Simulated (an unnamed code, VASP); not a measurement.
## Cross-check of Zn7Ge8P16 (V_Zn) between VASP and the unnamed code

One calculation is typed for both programs; each brings its own data sets. How far apart do they land? The cell is taken from a series of runs on this material, whose earlier steps may have relaxed, scaled, displaced or heated it; both programs get it as it stands.

Main program and level: unnamed code; plane waves, with VASP 6.6.1 beside it; HSE06.

In doubt: a hybrid run on one k-point, which bears on gaps, levels and energies.

## 1. The starting structure

The cell holds 31 atoms: 7 Zn, 8 Ge and 16 P. Cell: a = 7.669 Å, b = 7.669 Å, c = 10.712 Å, α = 90.0°, β = 90.0°, γ = 90.0°. It derives from ZnGeP2 (ZnGeP2 (I-42d)). Nearest the centre at fractional (0.250, 0.250, 0.250): P21 at 2.17 Å, P30 at 2.17 Å, P18 at 2.18 Å, P25 at 2.18 Å, Zn7 at 3.45 Å, Zn5 at 3.45 Å, Zn6 at 3.45 Å, Zn4 at 3.46 Å. The cell carries charge −2.

As a file:

```xyz
31
Lattice="5.4230 5.4230 0.0000 -5.4230 5.4230 0.0000 0.0000 0.0000 10.7118" Properties=species:S:1:pos:R:3 pbc="T T T"
Zn   -2.7078    5.4234    8.0272
Zn    2.7161    5.4171    8.0380
Zn    0.0011    8.1339    2.6766
Zn    0.0069    0.3616    0.1418
Zn   -2.3458    2.7044    5.2110
Zn    2.3490    2.7121    5.2083
Zn   -0.0001    5.0536    0.1452
Ge    0.0017    2.7099    8.0327
Ge   -2.7066    5.4179    2.6585
Ge    2.7141    5.4244    2.6944
Ge    0.0056    8.1312    8.0319
Ge   -0.0820   10.6023    5.3278
Ge    2.4715    8.2165    0.0244
Ge   -2.4653    8.0471    0.0256
Ge    0.0868    5.6621    5.3279
P    -1.4857    1.5470    9.3937
P    -3.9381    3.9965    4.0412
P     1.0707    4.2327    3.8061
P    -1.1552    6.6321    9.3915
P     1.1634    1.2225    6.6709
P    -1.5184    3.7713    1.5475
P     4.1370    4.1937    1.3127
P     1.5049    6.9675    6.6750
P    -1.1606    4.1978    6.6708
P     1.5272    1.6385    1.5448
P     1.2874    6.6510    1.3124
P    -1.4958    9.2896    6.6735
P     1.4910    3.8697    9.3952
P    -1.4799    6.8444    4.0398
P    -1.0632    1.1894    3.8069
P     1.1647    9.6339    9.3885
```

## 2. The unnamed code: single point, HSE06

The unnamed code runs on its default PAW (the set named soft_2) files.

With cell and atoms fixed, the geometry can't cause a difference; cores, projectors, grids and the points listed under the comparison can.

input.yaml

```yaml
crystal:
  checkpoint: "../qm2.relax.run"
  host: checkpoint
total_charge: -2
basis:
  ecutwfc: 420
  xc_grid: 2
hamiltonian:
  xc: hse06
kpoints:
  mp_grid: { grid: [1, 1, 1] }
scf:
  occupations: { method: fermi_dirac, width: 0.01 }
  max_iter: 100
output:
  forces: true
  charged_corrections:
    epsilon: [12.19, 12.19, 12.5]
    static_epsilon: [13.71, 13.71, 14.13]
    defect_position: [0.25, 0.25, 0.25]
  eigenvalues: true
  eigenstates: { localisation: true }
  populations: true
checkpoint:
  read: "../qm2.relax.run"
  write: "../qm2.hyb.run"
  compress: false
  write_wavefunctions: false
  write_every: 100000
```

Command:

```
$ dft run input.yaml --threads 4 --pin off --max-ram 9420MiB --backend cpu --events-out ev --progress --plain --runs-dir out
```

Numbers of over 12 decimals in the logs are rounded to 6 here.

What it wrote:

```text
Warning: checkpoint.read: hamiltonian.xc differs: saved pbesol, current hse06; the SCF iterates under this deck's functional from the saved state
crystal.checkpoint: the structure is that of <dir>, a `relax` run, at its step 8: its result, under pbesol at a charge of -2 e; 31 atoms read, 0 with a starting moment; this deck's functional is hse06; crystal.structure_sha256 for this input is
exact exchange: scf.exx.singularity resolves to wigner_seitz, which cuts the screened interaction at the faces of the exchange supercell's Wigner-Seitz cell, so that each pair interacts once, at the shortest of its separations (the periodic images that this leaves out come, for a point-like exchange hole, to about 0.049 eV on a filled level). The cut falls within the interaction's reach, and what an exchange supercel [...]
Engine: dft, aarch64-unknown-linux-gnu
Pseudopotentials: kind: paw
Pseudopotential: Zn, paw, valence charge 12, recommended cutoff 420 eV (normal), Zn.paw
Pseudopotential: Ge, paw, valence charge 14, recommended cutoff 420 eV (normal), Ge.paw
Pseudopotential: P, paw, valence charge 5, recommended cutoff 420 eV (normal), P.paw
Functional definition: HSE06
  parameter a = 0.25
  parameter omega = 0.11/bohr
  exchange = pbe_x - a*pbe_x_sr(omega) + a*exact_x_sr(omega)
  correlation = pbe_c
Crystal: 31 atoms, lattice volume = 630.049 Å³
Basis set: ecut = 420 eV, 12279 PW (Γ), exchange–correlation on 108×108×144 points (8 copies of the dense FFT grid, shifted against one another)
Bands: 170, of which v1, the nominal top of the filled ones, is band 139 counted from 1 (138 counted from 0)
Symmetry: 1 space group operations
Space group: P1 (ITA 1), of the structure as read, at distance tolerance 8.6e-5 Å
k-points: 1
Non-local potential: Zn, projectors of the file, l = 0: 2, l = 1: 2, l = 2: 3, l = 3: 1
Non-local potential: Ge, projectors of the file, l = 0: 2, l = 1: 2, l = 2: 3, l = 3: 1
Non-local potential: P, projectors of the file, l = 0: 2, l = 1: 2, l = 2: 2
PAW form: soft (Blöchl's): semilocal exchange-correlation on the pseudo side does not see the compensation charge
PAW frozen core: Zn, regenerated for the run's functional, and the local potential with it (the file was generated under x = pbe(κ = 0.804, μ = 0.219515), c = pbe(β = 0.066725))
PAW frozen core: Ge, regenerated for the run's functional, and the local potential with it (the file was generated under x = pbe(κ = 0.804, μ = 0.219515), c = pbe(β = 0.066725))
PAW frozen core: P, regenerated for the run's functional, and the local potential with it (the file was generated under x = pbe(κ = 0.804, μ = 0.219515), c = pbe(β = 0.066725))
PAW one-centre angular grid: Zn, 590 points (default); XC on 64 Gauss nodes
PAW one-centre angular grid: Ge, 590 points (default); XC on 64 Gauss nodes
PAW one-centre angular grid: P, 110 points (default); XC on 64 Gauss nodes
Initial density: read from a saved state, or passed on in memory by an earlier SCF of this step, an earlier step, the calling program or the single point that the run made first
Initial wavefunctions: pseudopotential atomic-orbital guess
Functional: x = pbe(κ = 0.804, μ = 0.219515), c = pbe(β = 0.066725), warm-up for x = pbe(κ = 0.804, μ = 0.219515) + 0.25 (exact − pbe) at short range (hse, ω = 0.207870 Å⁻¹), c = pbe(β = 0.066725); HSE06 as pw.x's `hse` composes it (authors' and Libxc's form: `xc: wpbeh`)
iter 1 solved again at ethr=5.21e-5 eV; its pass at ethr=1.00e-1 eV (dr2=1.45e-1 eV) is discarded
SCF iter   1: F=—  HF=-69661.337717 eV  |F-HF|=—  |Δ(HF+E_count)|=         —  Δρ=4.30e-3  dr2=1.13e-1  ethr=5.21e-5  ⟨swp⟩=18.0  Hψ=1295  notcnv=0
preconditioner: auto → none  [insulator: Δε(μ)=1.140 eV  Ē_g=8.757 eV  σ=0.010 eV  W_gap=1.00  n_scr=128 (ndim 8)  ℏωp=20.8 eV  f_vac=0.003  D(μ)=0.00/eV (n_scr^D=0)]
SCF iter   2: F=—  HF=-69661.304881 eV  |F-HF|=—  |Δ(HF+E_count)|=   3.28e-2  Δρ=1.32e-3  dr2=1.14e-2  ethr=4.05e-5  ⟨swp⟩=4.0  Hψ=456  notcnv=0
[...]
Frozen-core exchange: fock
SCF iter   1: F=—  HF=-69676.801591 eV  |F-HF|=—  |Δ(HF+E_count)|=         —  Δρ=6.50e-5  dr2=7.66e-5  ethr=8.56e-7  ⟨swp⟩=8.0  Hψ=402  notcnv=0
preconditioner: auto → none  [insulator: Δε(μ)=1.863 eV  Ē_g=10.563 eV  σ=0.010 eV  W_gap=1.00  n_scr=128 (ndim 8)  ℏωp=20.8 eV  f_vac=0.006  D(μ)=0.00/eV (n_scr^D=0)]
SCF iter   2: F=—  HF=-69676.801583 eV  |F-HF|=—  |Δ(HF+E_count)|=   8.20e-6  Δρ=2.80e-5  dr2=6.58e-6  ethr=2.42e-8  ⟨swp⟩=3.0  Hψ=398  notcnv=0
SCF iter   3: F=—  HF=-69676.801597 eV  |F-HF|=—  |Δ(HF+E_count)|=   1.36e-5  Δρ=2.14e-5  dr2=4.65e-6  ethr=1.50e-9  ⟨swp⟩=5.0  Hψ=492  notcnv=0
SCF iter   4: F=—  HF=-69676.801596 eV  |F-HF|=—  |Δ(HF+E_count)|=   8.23e-7  Δρ=5.82e-6  dr2=1.63e-6  ethr=1.50e-9  ⟨swp⟩=4.0  Hψ=352  notcnv=0
SCF iter   5: F=—  HF=-69676.801595 eV  |F-HF|=—  |Δ(HF+E_count)|=   2.57e-7  Δρ=2.90e-6  dr2=2.40e-7  ethr=4.72e-10  ⟨swp⟩=3.0  Hψ=352  notcnv=0
SCF iter   6: F=—  HF=-69676.801596 eV  |F-HF|=—  |Δ(HF+E_count)|=   4.55e-7  Δρ=2.89e-6  dr2=1.28e-7  ethr=5.84e-11  ⟨swp⟩=7.0  Hψ=495  notcnv=0
SCF iter   7: F=—  HF=-69676.801596 eV  |F-HF|=—  |Δ(HF+E_count)|=   3.13e-8  Δρ=9.31e-7  dr2=9.19e-9  ethr=4.26e-11  ⟨swp⟩=3.0  Hψ=333  notcnv=0
[...]
hybrid outer 2: dexx = +1.587e-5 eV, tail = 1.27e-7 eV, Δε = 3.39e-3 eV (about 7.60e-5 eV left of the loop's levels), ΔF = 1.15e-2 eV/Å (tail 1.10e-3)
Exchange kernel: α = 0.2500, screened, ω = 0.2079 Å⁻¹, Wigner–Seitz truncation, v(0) = 805.8978 eV·Å³, q-mesh 1×1×1, nearest image of the exchange supercell L = 7.67 Å, pair-density grid 36×36×48, without the augmentation charges, whose exchange is taken in its separable form (sized by the pseudopotential files, 50×50×72 at the most)
Frozen-core exchange: fock
SCF iter   1: F=—  HF=-69676.801595 eV  |F-HF|=—  |Δ(HF+E_count)|=         —  Δρ=1.36e-6  dr2=1.31e-8  ethr=2.29e-10  ⟨swp⟩=11.0  Hψ=455  notcnv=0
preconditioner: auto → none  [insulator: Δε(μ)=1.864 eV  Ē_g=10.563 eV  σ=0.010 eV  W_gap=1.00  n_scr=128 (ndim 8)  ℏωp=20.8 eV  f_vac=0.006  D(μ)=0.00/eV (n_scr^D=0)]
SCF iter   2: F=-69676.801595 eV  HF=-69676.801595 eV  |F-HF|=4.07e-10  |Δ(HF+E_count)|=   2.20e-9  Δρ=2.31e-7  dr2=1.41e-9  ethr=4.32e-12  ⟨swp⟩=4.0  Hψ=434  notcnv=0
SCF 4 converged in 2 iterations: F = -69676.801595 eV  dr2 = 1.41e-9
  Residual-converged pass: ⟨swp⟩=2.0  Hψ=306  notcnv=0  max |occ|·‖R‖ = 2.1e-6 eV (tolerance 2.6e-6 eV)  dr2=1.41e-9  dr2_onsite=1.05e-10  max |Δocc| = 0.0e0
hybrid outer 3: dexx = +4.407e-9 eV, tail = 3.08e-9 eV, Δε = 7.97e-5 eV (about 1.54e-5 eV left of the loop's levels), ΔF = 2.09e-4 eV/Å (tail 1.82e-4)
hybrid SCF converged: 3 outer / 18 inner (+5 warm-up), last move |dexx| = 4.41e-9 eV, tail = 3.08e-9 eV
Stability not checked: this state was not tested for a lower state beside it, because the functional holds exact exchange (a hybrid, or Hartree-Fock), whose exchange loop this test does not read (fock_operator; see scf.lower_state_search)
Free energy (F): -69676.801595 eV
Frozen-core exchange: fock
Harris-Foulkes:  -69676.801595 eV  (|F-HF|=4.07e-10)
Internal energy: -69676.801595 eV  (E = F + TS)
E sigma→0 (E₀):  -69676.801595 eV
Fermi energy:    7.789537 eV
--- Per-component energies (eV) ---
  E_band       = -1692.100039
  E_kinetic    = 2963.161427
  E_local      = -35805.098051  (includes V_loc(G=0)·N_el)
  E_nonlocal   = 8229.683647
  E_hartree    = 15437.829617
  E_xc         = -2066.644493
  E_vxc        = -1516.928624  (∫ρ·V_xc dr)
  E_exx        = -862.178061  (= α·E_x^exact, valence–valence)
  E_paw        = -37748.095150  (= ΣΔE_a)
  E_vpaw       = -4714.222142  (= ΣTr[D̂ρ^β])
  E_aug_tail   = 0.000074  (compensation charges beyond the density's cutoff)
  E_ewald      = -19825.811853
  E_core_change = 0.351245  (= ΣΔE_core)
  E_smearing   = -0.000000  (= −TS)
  E_closure    = 0.000002  (closes the sum)
  E_deformation_potential = -25.746021  (in the stress; not in F)
  Σ components = -69676.801595   (vs F -69676.801595, Δ=0.00e0)
--- Forces (eV/Å), atoms counted from 1 ---
  atom   1  Zn     0.00030282     0.00177852    -0.01640537
  atom   2  Zn     0.00043246    -0.00101466     0.01638017
  atom   3  Zn     0.00055502     0.00150137     0.00054293
  atom   4  Zn     0.05283658     0.07073477     0.05566201
  atom   5  Zn     0.07229562    -0.05132103    -0.05504839
  atom   6  Zn    -0.07157778     0.05506292    -0.05459322
  atom   7  Zn    -0.05549970    -0.07141792     0.05486181
  atom   8  Ge     0.00089715    -0.00039238    -0.00093290
  atom   9  Ge    -0.00113372     0.00144904    -0.06485111
  atom  10  Ge    -0.00331403    -0.00380590     0.06444517
  atom  11  Ge    -0.00072266    -0.00225535     0.00050302
  atom  12  Ge    -0.03506684     0.05526425    -0.04240783
  atom  13  Ge     0.05751059     0.03319900     0.04411102
  atom  14  Ge    -0.05802390    -0.03302715     0.04081556
  atom  15  Ge     0.03407231    -0.05655929    -0.04289445
  atom  16  P      0.03553848     0.21471272    -0.01815169
  atom  17  P     -0.13385052     0.31540120     0.01359693
  atom  18  P      0.13750306     0.19351432     0.10596779
  atom  19  P     -0.12075433     0.41259347     0.00987308
  atom  20  P     -0.21293110     0.03687520     0.01784613
  atom  21  P     -0.19242441     0.13891661    -0.10937392
  atom  22  P     -0.31640214    -0.13512909    -0.01463868
  atom  23  P     -0.41501003    -0.11310903    -0.01203289
  atom  24  P      0.21892872    -0.03702987     0.01764924
  atom  25  P      0.19406241    -0.13488185    -0.10440429
  atom  26  P      0.32217295     0.13186147    -0.01461565
  atom  27  P      0.41230583     0.12205075    -0.01109111
  atom  28  P     -0.03697084    -0.21495304    -0.01952543
  atom  29  P      0.13217405    -0.31878417     0.01657589
  atom  30  P     -0.13572367    -0.19553730     0.10777693
  atom  31  P      0.11781587    -0.41569467     0.01436912
  max |Σ_I F_I| component: 9.86e-6 eV/Å
--- Charged-cell corrections in eV (Makov–Payne, q = -2.000 e, ε = [12.190, 12.190, 12.500] of the electrons, [13.710, 13.710, 14.130] with the ions) ---
  F (periodic)     = -69676.801595  (uncorrected; the corrections below are reported, never added to it)
  E_corr1          = +0.746669  (monopole, q²α_M/2ε̄L, of the cell on which ε is isotropic)
  F Makov-Payne    = n/a  (the rows are of the electrons' constant alone; dft place-levels tells what screens the charge)
  no potential alignment in this run, which stands beside a crystal: run the host's input off dft write-host-input, and read the two finished runs by dft place-levels (neither reads a slab, a wire or a sheet, whose cell leaves a vacuum)
--- Band table (eV) ---
  k-point 0: bands = [... 135 lower, 6.3459, 6.7299, 6.7311, 6.8577, 8.7214, 8.8562, 8.8573, 8.8965, ... 27 higher]
--- Löwdin populations: 31 sites ---
  site symbol       q [e]
     0     Zn     10.7088
     1     Zn     10.7089
     2     Zn     10.6995
     3     Zn     10.7114
     4     Zn     10.7113
     5     Zn     10.7115
     6     Zn     10.7115
     7     Ge     13.6980
     8     Ge     13.7205
     9     Ge     13.7206
    10     Ge     13.6708
    11     Ge     13.7367
    12     Ge     13.7368
    13     Ge     13.7360
    14     Ge     13.7361
    15      P      5.7196
    16      P      5.7046
    17      P      5.5336
    18      P      5.7198
    19      P      5.7198
    20      P      5.5323
    21      P      5.7047
    22      P      5.7197
    23      P      5.7197
    24      P      5.5338
    25      P      5.7038
    26      P      5.7201
    27      P      5.7199
    28      P      5.7040
    29      P      5.5327
    30      P      5.7200
  spilling = 0.009257 (of n_electrons = 278.000000)
```

It took 52 s on 4 threads of Arm Neoverse V1, shared host; peak memory 1.2 GiB.

In the SCF lines HF is the Harris–Foulkes energy and dr2 the Hartree energy of the density residual, in eV; the loop may stop once dr2 is under the threshold and the program's other checks hold. Hψ counts applications of the Hamiltonian.

[end of part 1 of 2]

[Lines on the potential files, build, host, timing and source positions are cut from VASP's logs without a mark.]

[Logs are printed without paths, hosts, clocks, repeated set-up lines and the standing remarks that a program may print on its own settings, such as how far it seeks lower states.]

[Hosts, paths, dates, database ids (printed as entryN), source tags and the programs' standing remarks are cut or masked in the printed files.]

[VASP runs that did not converge can be left out without a line of their own.]
